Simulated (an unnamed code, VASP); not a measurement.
**RbCl: VASP beside the unnamed code**

Wanted: the spread between two codes on one cell, functional and k mesh. The cell is taken from a series of runs on this material, whose earlier steps may have relaxed or scaled it; both programs get it as it stands.

Calculated with the unnamed code; plane waves, with VASP 6.6.1 beside it; single point at LDA.

### 1. Starting point

Symmetry: Fm-3m, No. 225, cubic system. The conventional cell has a = 6.317 Å, b = 6.317 Å, c = 6.317 Å, α = 90.00°, β = 90.00°, γ = 90.00°. Nearest to Rb lie 6 Cl at 3.16 Å. Nearest to Cl lie 6 Rb at 3.16 Å. Farther neighbours and most contacts between anions are not listed.

### 2. VASP: single point, LDA

With cell and atoms fixed, the geometry can't cause a difference; cores, projectors, grids and the points listed under the comparison can.

Lines of VASP's logs that name or quote its potential files are left out.

INCAR

```
SYSTEM = RbCl
PREC = Accurate
ENCUT = 400
EDIFF = 1E-06
NELM = 100
ISMEAR = 0
SIGMA = 0.03
LREAL = .FALSE.
ALGO = Normal
GGA = PW92
NBANDS = 14
LORBIT = 11
LWAVE = .FALSE.
LCHARG = .FALSE.
KPAR = 2
ISIF = 2
```

POSCAR

```
RbCl
1.0
    0.0000000000      3.1585453000      3.1585453000
    3.1585453000      0.0000000000      3.1585453000
    3.1585453000      3.1585453000      0.0000000000
Rb Cl
1 1
Direct
    0.0000000000      0.0000000000      0.0000000000
    0.5000000000      0.5000000000      0.5000000000
```

KPOINTS

```
Automatic mesh
0
Gamma
6 6 6
0 0 0
```

The projector-augmented-wave data sets are Rb_sv and Cl (LDA family, release 64).

Run with:

```bash
mpirun -np 2 vasp_std
```

Numbers of over 12 decimals in the logs are rounded to 6 here.

The log of the run:

```text
[banner, memory and clock lines left out]
running    2 mpi-ranks, on    1 nodes
 distrk:  each k-point on    1 cores,    2 groups
 distr:  one band on    1 cores,    1 groups

 POSCAR found type information on POSCAR RbCl
 POSCAR found :  2 types and       2 ions
|                                                                             |
|               ----> ADVICE to this user running VASP <----                  |
|                                                                             |
|     You enforced a specific xc type in the INCAR file but a different       |
|     [... a line on the potential file left out ...]
|     I HOPE YOU KNOW WHAT YOU ARE DOING!                                     |
|                                                                             |

 LDA part: xc-table for (Slater(with rela. corr.)+PW92), standard interpolation
 POSCAR, INCAR and KPOINTS ok, starting setup
 FFT: planning ... GRIDC
 FFT: planning ... GRID_SOFT
 FFT: planning ... GRID
 WAVECAR not read
 entering main loop
       N       E                     dE             d eps       ncg     rms          rms(c)
DAV:   1     0.726547369967E+02    0.72655E+02   -0.61080E+03   448   0.823E+02
DAV:   2    -0.303345702949E+01   -0.75688E+02   -0.66561E+02   656   0.164E+02
DAV:   3    -0.748640827813E+01   -0.44530E+01   -0.44279E+01   574   0.420E+01
DAV:   4    -0.759784470992E+01   -0.11144E+00   -0.11141E+00   676   0.681E+00
DAV:   5    -0.759873635266E+01   -0.89164E-03   -0.89164E-03   570   0.546E-01    0.392E+00
DAV:   6    -0.729017126105E+01    0.30857E+00   -0.46347E-01   538   0.366E+00    0.302E+00
DAV:   7    -0.725930327531E+01    0.30868E-01   -0.88546E-02   556   0.172E+00    0.155E+00
DAV:   8    -0.725858906401E+01    0.71421E-03   -0.95159E-03   606   0.587E-01    0.160E-01
DAV:   9    -0.725875301469E+01   -0.16395E-03   -0.57961E-04   590   0.134E-01    0.909E-02
DAV:  10    -0.725883016938E+01   -0.77155E-04   -0.70784E-05   486   0.591E-02    0.931E-03
DAV:  11    -0.725883257437E+01   -0.24050E-05   -0.46771E-06   604   0.139E-02    0.395E-03
DAV:  12    -0.725883334538E+01   -0.77101E-06   -0.12713E-06   368   0.794E-03
   1 F= -.72588333E+01 E0= -.72588333E+01  d E =-.582433E-12
```

OUTCAR, selected parts (step 2):

```text
ion  position               nearest neighbor table
   1  0.000  0.000  0.000-   2 3.16   2 3.16   2 3.16   2 3.16   2 3.16   2 3.16
   2  0.500  0.500  0.500-   1 3.16   1 3.16   1 3.16   1 3.16   1 3.16   1 3.16

  LATTYP: Found a face centered cubic cell.
 ALAT       =     6.3170906000

 Subroutine GETGRP returns: Found 48 space group operations
 (whereof 48 operations were pure point group operations)

The static configuration has the point symmetry O_h .

 Found     16 irreducible k-points:

   k-points           NKPTS =     16   k-points in BZ     NKDIM =     16   number of bands    NBANDS=     14

   dimension x,y,z NGX =    30 NGY =   30 NGZ =   30
   dimension x,y,z NGXF=    60 NGYF=   60 NGZF=   60

   ENCUT  =  400.0 eV  29.40 Ry    5.42 a.u.   7.28  7.28  7.28*2*pi/ulx,y,z

   NELECT =      16.0000    total number of electrons

 k-points in reciprocal lattice and weights: Automatic mesh
   0.00000000  0.00000000  0.00000000       0.005
   0.16666667  0.00000000  0.00000000       0.037
   0.33333333  0.00000000  0.00000000       0.037
   0.50000000  0.00000000  0.00000000       0.019
   0.16666667  0.16666667  0.00000000       0.028
   0.33333333  0.16666667  0.00000000       0.111
   0.50000000  0.16666667  0.00000000       0.111
  -0.33333333  0.16666667  0.00000000       0.111
  -0.16666667  0.16666667  0.00000000       0.056
[...]
-0.33333333  0.33333333  0.16666667       0.111
  -0.33333333  0.50000000  0.16666667       0.056

 average (electrostatic) potential at core
       1 -36.3591       2 -98.0174

 E-fermi :  -1.4924

 k-point     1 :       0.0000    0.0000    0.0000
  band No.  band energies     occupation
    ...
      4      -9.2711      2.00000
      5      -9.2711      2.00000
      6      -1.6259      2.00000
      7      -1.6259      2.00000
      8      -1.6259      2.00000
      9       3.3292      0.00000
     10       6.1272      0.00000
     11       6.1272      0.00000
     12       6.1272      0.00000
     13       7.2662      0.00000
    ...

 k-point     2 :       0.1667    0.0000    0.0000
  band No.  band energies     occupation
    ...
      4      -9.2751      2.00000
      5      -9.2534      2.00000
      6      -1.9750      2.00000
      7      -1.7578      2.00000
      8      -1.7578      2.00000
      9       4.0549      0.00000
     10       5.9424      0.00000
     11       6.5232      0.00000
     12       6.5232      0.00000
     13       7.7711      0.00000
    ...

 k-point     3 :       0.3333    0.0000    0.0000
  band No.  band energies     occupation
    ...
      4      -9.2827      2.00000
      5      -9.2190      2.00000
      6      -2.5332      2.00000
      7      -2.0017      2.00000
      8      -2.0017      2.00000
      9       5.4839      0.00000
     10       6.0510      0.00000
     11       7.6284      0.00000
     12       7.6284      0.00000
     13       9.0246      0.00000
    ...

  Total        0.2834441      0.2834441      0.2834441     -0.0000000     -0.0000000      0.0000000
  in kB        7.2058750      7.2058750      7.2058750     -0.0000000     -0.0000000      0.0000000
  external PRESSURE =       7.2058750 kB  Pullay stress =       0.0000000 kB

  energy-cutoff  :      400.00
  volume of cell :       63.02
      direct lattice vectors                 reciprocal lattice vectors
     0.000000000  3.158545300  3.158545300    -0.158300722  0.158300722  0.158300722
     3.158545300  0.000000000  3.158545300     0.158300722 -0.158300722  0.158300722
     3.158545300  3.158545300  0.000000000     0.158300722  0.158300722 -0.158300722

 POSITION                                       TOTAL-FORCE (eV/Angst)
 -----------------------------------------------------------------------------------
      0.00000      0.00000      0.00000        -0.000000      0.000000     -0.000000
      3.15855      3.15855      3.15855         0.000000     -0.000000      0.000000
 -----------------------------------------------------------------------------------
    total drift:                                0.000000      0.000000      0.000000

  FREE ENERGIE OF THE ION-ELECTRON SYSTEM (eV)
  ---------------------------------------------------
  free  energy   TOTEN  =        -7.2588333454 eV

  energy  without entropy=       -7.2588333454  energy(sigma->0) =       -7.25883335

 total charge
# of ion       s       p       d       tot
------------------------------------------
    1        1.943   5.343   0.033   7.319
    2        1.587   3.546   0.000   5.133
--------------------------------------------------
tot          3.530   8.889   0.033  12.452

[... 3 further parts left out ...]
```

The run ends at a pressure of 0.72 GPa.

### 3. The unnamed code: single point, LDA

The unnamed code runs on its default PAW (the set named soft_2) files.

The same cell, functional (in two slightly different forms), mesh and smearing now go to the unnamed code, which takes its cutoff from its data sets.

input.yaml

```yaml
crystal:
  lattice:
    - [0.0, 3.1585453, 3.1585453]
    - [3.1585453, 0.0, 3.1585453]
    - [3.1585453, 3.1585453, 0.0]
  atoms:
    - { symbol: Rb, position: [0.0, 0.0, 0.0] }
    - { symbol: Cl, position: [0.5, 0.5, 0.5] }
hamiltonian:
  xc: lda
  pseudopotentials: { kind: paw }
kpoints:
  mp_grid: { grid: [6, 6, 6] }
scf:
  occupations: { method: gaussian, width: 0.03 }
  n_extra_bands: 4
output:
  forces: true
  stress: true
  eigenvalues: true
  write_density: true
  write_potential: true
  elf: true
  volumetric_format: npy
```

Run with:

```bash
dft run input.yaml --threads 2 --pin off --max-ram 4608MiB --backend cpu --events-out ev --progress --plain --runs-dir out
```

The log of the run:

```text
scf.n_extra_bands = 4 over 8 filled bands (N_el = 16.0): the run solves 12 bands
Engine: dft, aarch64-unknown-linux-gnu
Pseudopotentials: kind: paw
Pseudopotential: Rb, paw, valence charge 9, recommended cutoff 420 eV (normal), Rb.paw
Pseudopotential: Cl, paw, valence charge 7, recommended cutoff 420 eV (normal), Cl.paw
Functional definition: SPW92
  exchange = slater_x
  correlation = pw_c
Crystal: 2 atoms, lattice volume = 63.022 Å³
Basis set: ecut = 420 eV, 1243 PW (Γ)
Bands: 12, of which v1, the nominal top of the filled ones, is band 8 counted from 1 (7 counted from 0)
Symmetry: 48 space group operations
Space group: Fm-3m (ITA 225), of the structure as read, at distance tolerance 4.0e-5 Å
k-points: 16 of 216
Non-local potential: Rb, projectors of the file, l = 0: 3, l = 1: 2, l = 2: 2
Non-local potential: Cl, projectors of the file, l = 0: 2, l = 1: 2, l = 2: 2
PAW form: soft (Blöchl's): semilocal exchange-correlation on the pseudo side does not see the compensation charge
PAW frozen core: Rb, regenerated for the run's functional, and the local potential with it (the file was generated under x = pbe(κ = 0.804, μ = 0.219515), c = pbe(β = 0.066725))
PAW frozen core: Cl, regenerated for the run's functional, and the local potential with it (the file was generated under x = pbe(κ = 0.804, μ = 0.219515), c = pbe(β = 0.066725))
PAW one-centre angular grid: Rb, 110 points (default); XC on 64 Gauss nodes
PAW one-centre angular grid: Cl, 110 points (default); XC on 64 Gauss nodes
Initial density: superposition of atomic densities (neutral atoms: chi_scale 0, normalization atom), corrected by the library's trained network
Initial wavefunctions: pseudopotential atomic-orbital guess
Functional: x = slater, c = lda
SCF iter   1: F=—  HF=-4218.758870 eV  |F-HF|=—  |Δ(HF+E_count)|=         —  Δρ=6.00e-3  dr2=2.54e-2  ethr=1.77e-3  ⟨swp⟩=8.1  Hψ=1372  notcnv=0
preconditioner: auto → none  [insulator: Δε(μ)=4.818 eV  Ē_g=13.685 eV  σ=0.030 eV  W_gap=1.00  n_scr=14 (ndim 8)  ℏωp=17.5 eV  f_vac=0.065  D(μ)=0.00/eV (n_scr^D=0)  ε∞_Penn≈2.6]
SCF iter   2: F=—  HF=-4218.752227 eV  |F-HF|=—  |Δ(HF+E_count)|=   6.64e-3  Δρ=2.79e-3  dr2=2.58e-3  ethr=1.58e-4  ⟨swp⟩=2.6  Hψ=435  notcnv=0
SCF iter   3: F=—  HF=-4218.751565 eV  |F-HF|=—  |Δ(HF+E_count)|=   6.62e-4  Δρ=1.14e-3  dr2=4.74e-4  ethr=1.61e-5  ⟨swp⟩=2.0  Hψ=240  notcnv=0
SCF iter   4: F=—  HF=-4218.751452 eV  |F-HF|=—  |Δ(HF+E_count)|=   1.13e-4  Δρ=4.84e-5  dr2=6.22e-7  ethr=2.96e-6  ⟨swp⟩=1.0  Hψ=192  notcnv=0
SCF iter   5: F=—  HF=-4218.751443 eV  |F-HF|=—  |Δ(HF+E_count)|=   9.19e-6  Δρ=1.12e-5  dr2=5.78e-8  ethr=3.89e-9  ⟨swp⟩=2.8  Hψ=407  notcnv=0
SCF iter   6: F=-4218.751443 eV  HF=-4218.751443 eV  |F-HF|=2.06e-10  |Δ(HF+E_count)|=   2.45e-8  Δρ=4.73e-6  dr2=2.97e-9  ethr=3.61e-10  ⟨swp⟩=7.2  Hψ=1229  notcnv=0
SCF 1 converged in 6 iterations: F = -4218.751443 eV  dr2 = 2.97e-9
  greatest PAW one-centre occupation: 0.974 electrons in one spin orbital (limit 2), on the Rb atom at site 0 (counted from 0), in its partial waves of l = 0
SCF converged after 6 iterations
Free energy (F): -4218.751443 eV
Harris-Foulkes:  -4218.751443 eV  (|F-HF|=2.06e-10)
Internal energy: -4218.751443 eV  (E = F + TS)
E sigma→0 (E₀):  -4218.751443 eV
Fermi energy:    4.083390 eV
--- Per-component energies (eV) ---
  E_band       = -94.511005
  E_kinetic    = 355.928391
  E_local      = -763.418980  (includes V_loc(G=0)·N_el)
  E_nonlocal   = 207.781560
  E_hartree    = 201.316819
  E_xc         = -236.093398
  E_vxc        = -259.295387  (∫ρ·V_xc dr)
  E_paw        = -3148.914661  (= ΣΔE_a)
  E_vpaw       = -38.140425  (= ΣTr[D̂ρ^β])
  E_aug_tail   = 0.000097  (compensation charges beyond the density's cutoff)
  E_ewald      = -835.813022
  E_core_change = 0.461751  (= ΣΔE_core)
  E_smearing   = -0.000000  (= −TS)
  E_closure    = -0.000000  (closes the sum)
  Σ components = -4218.751443   (vs F -4218.751443, Δ=0.00e0)
--- Forces (eV/Å), atoms counted from 1 ---
  atom   1  Rb    -0.00000000     0.00000000     0.00000000
  atom   2  Cl     0.00000000    -0.00000000    -0.00000000
  max |Σ_I F_I| component: 1.19e-29 eV/Å
--- Stress (GPa, compression-positive) ---
        0.669452       0.000000       0.000000
       -0.000000       0.669452      -0.000000
        0.000000       0.000000       0.669452
  P = ⅓ Tr σ = 0.6695 GPa (6.695 kbar)
--- Band table (eV; the first three rows and the last of 16) ---
  k-point 0: bands = [... 4 lower, -6.0345, 1.6100, 1.6100, 1.6100, 6.5566, 9.3578, 9.3578, 9.3578]
  k-point 1: bands = [... 4 lower, -6.0175, 1.2617, 1.4795, 1.4795, 7.2835, 9.1721, 9.7512, 9.7512]
  k-point 2: bands = [... 4 lower, -5.9843, 0.7053, 1.2379, 1.2379, 8.7123, 9.2842, 10.8527, 10.8527]
  k-point 15: bands = [... 4 lower, -6.0540, 1.1328, 1.3333, 1.4357, 8.1588, 10.1409, 10.6885, 11.7443]
```

Elapsed: 1.4 s, on 2 threads of Arm Neoverse N1, shared host; peak memory 0.26 GiB.

In the SCF lines HF is the Harris–Foulkes energy and dr2 the Hartree energy of the density residual, in eV; the loop may stop once dr2 is under the threshold and the program's other checks hold. Hψ counts applications of the Hamiltonian.

The run ends at a pressure of 0.67 GPa.

### 4. Comparison

Known differences besides the PAW data sets themselves: the cutoff is 420 eV in the unnamed code and 400 eV in VASP; the unnamed code makes its cores anew for this functional, VASP keeps those of its LDA data sets. Total energies have different zeros and are not compared.

Compared:

```tsv
quantity	unnamed code	VASP	difference
pressure (GPa)	0.67	0.72	-0.05
gap on the k mesh (eV)	4.947	4.955	-0.009
```

### 5. What moves the difference

How far does this hang on the set-up? Further runs change one program's set-up at a time, as the table lists.

```tsv
run	difference in gap on the k mesh (eV)
as above	-0.0085
VASP with the data sets Rb_sv_GW and Cl_GW, a cutoff of 520 eV and GGA = CA, the Perdew-Zunger form of LDA	-0.012
VASP with the data sets Rb_sv and Cl_h, a cutoff of 660 eV and GGA = CA, the Perdew-Zunger form of LDA	-0.0059
```

### 6. What came out

| Item | Value |
| --- | --- |
| difference in gap on the k mesh (single point, LDA) | -0.0085 eV |

The difference in gap on the k mesh is -0.0085 eV (single point, LDA), within the 0.08 eV picked in this series as the mark of a large difference. For single point, LDA: VASP with the data sets Rb_sv and Cl_h, a cutoff of 660 eV and GGA = CA, the Perdew-Zunger form of LDA cuts the difference in gap on the k mesh from -0.0085 to -0.0059 eV; whether that points to the cause isn't shown. Differences of this kind measure data sets and numerical settings, not the functional's error against experiment.

[Lines on the potential files, build, host, timing and source positions are cut from VASP's logs without a mark.]

[Logs are printed without paths, hosts, clocks, repeated set-up lines and the standing remarks that a program may print on its own settings, such as how far it seeks lower states.]

[Hosts, paths, dates, database ids (printed as entryN), source tags and the programs' standing remarks are cut or masked in the printed files.]
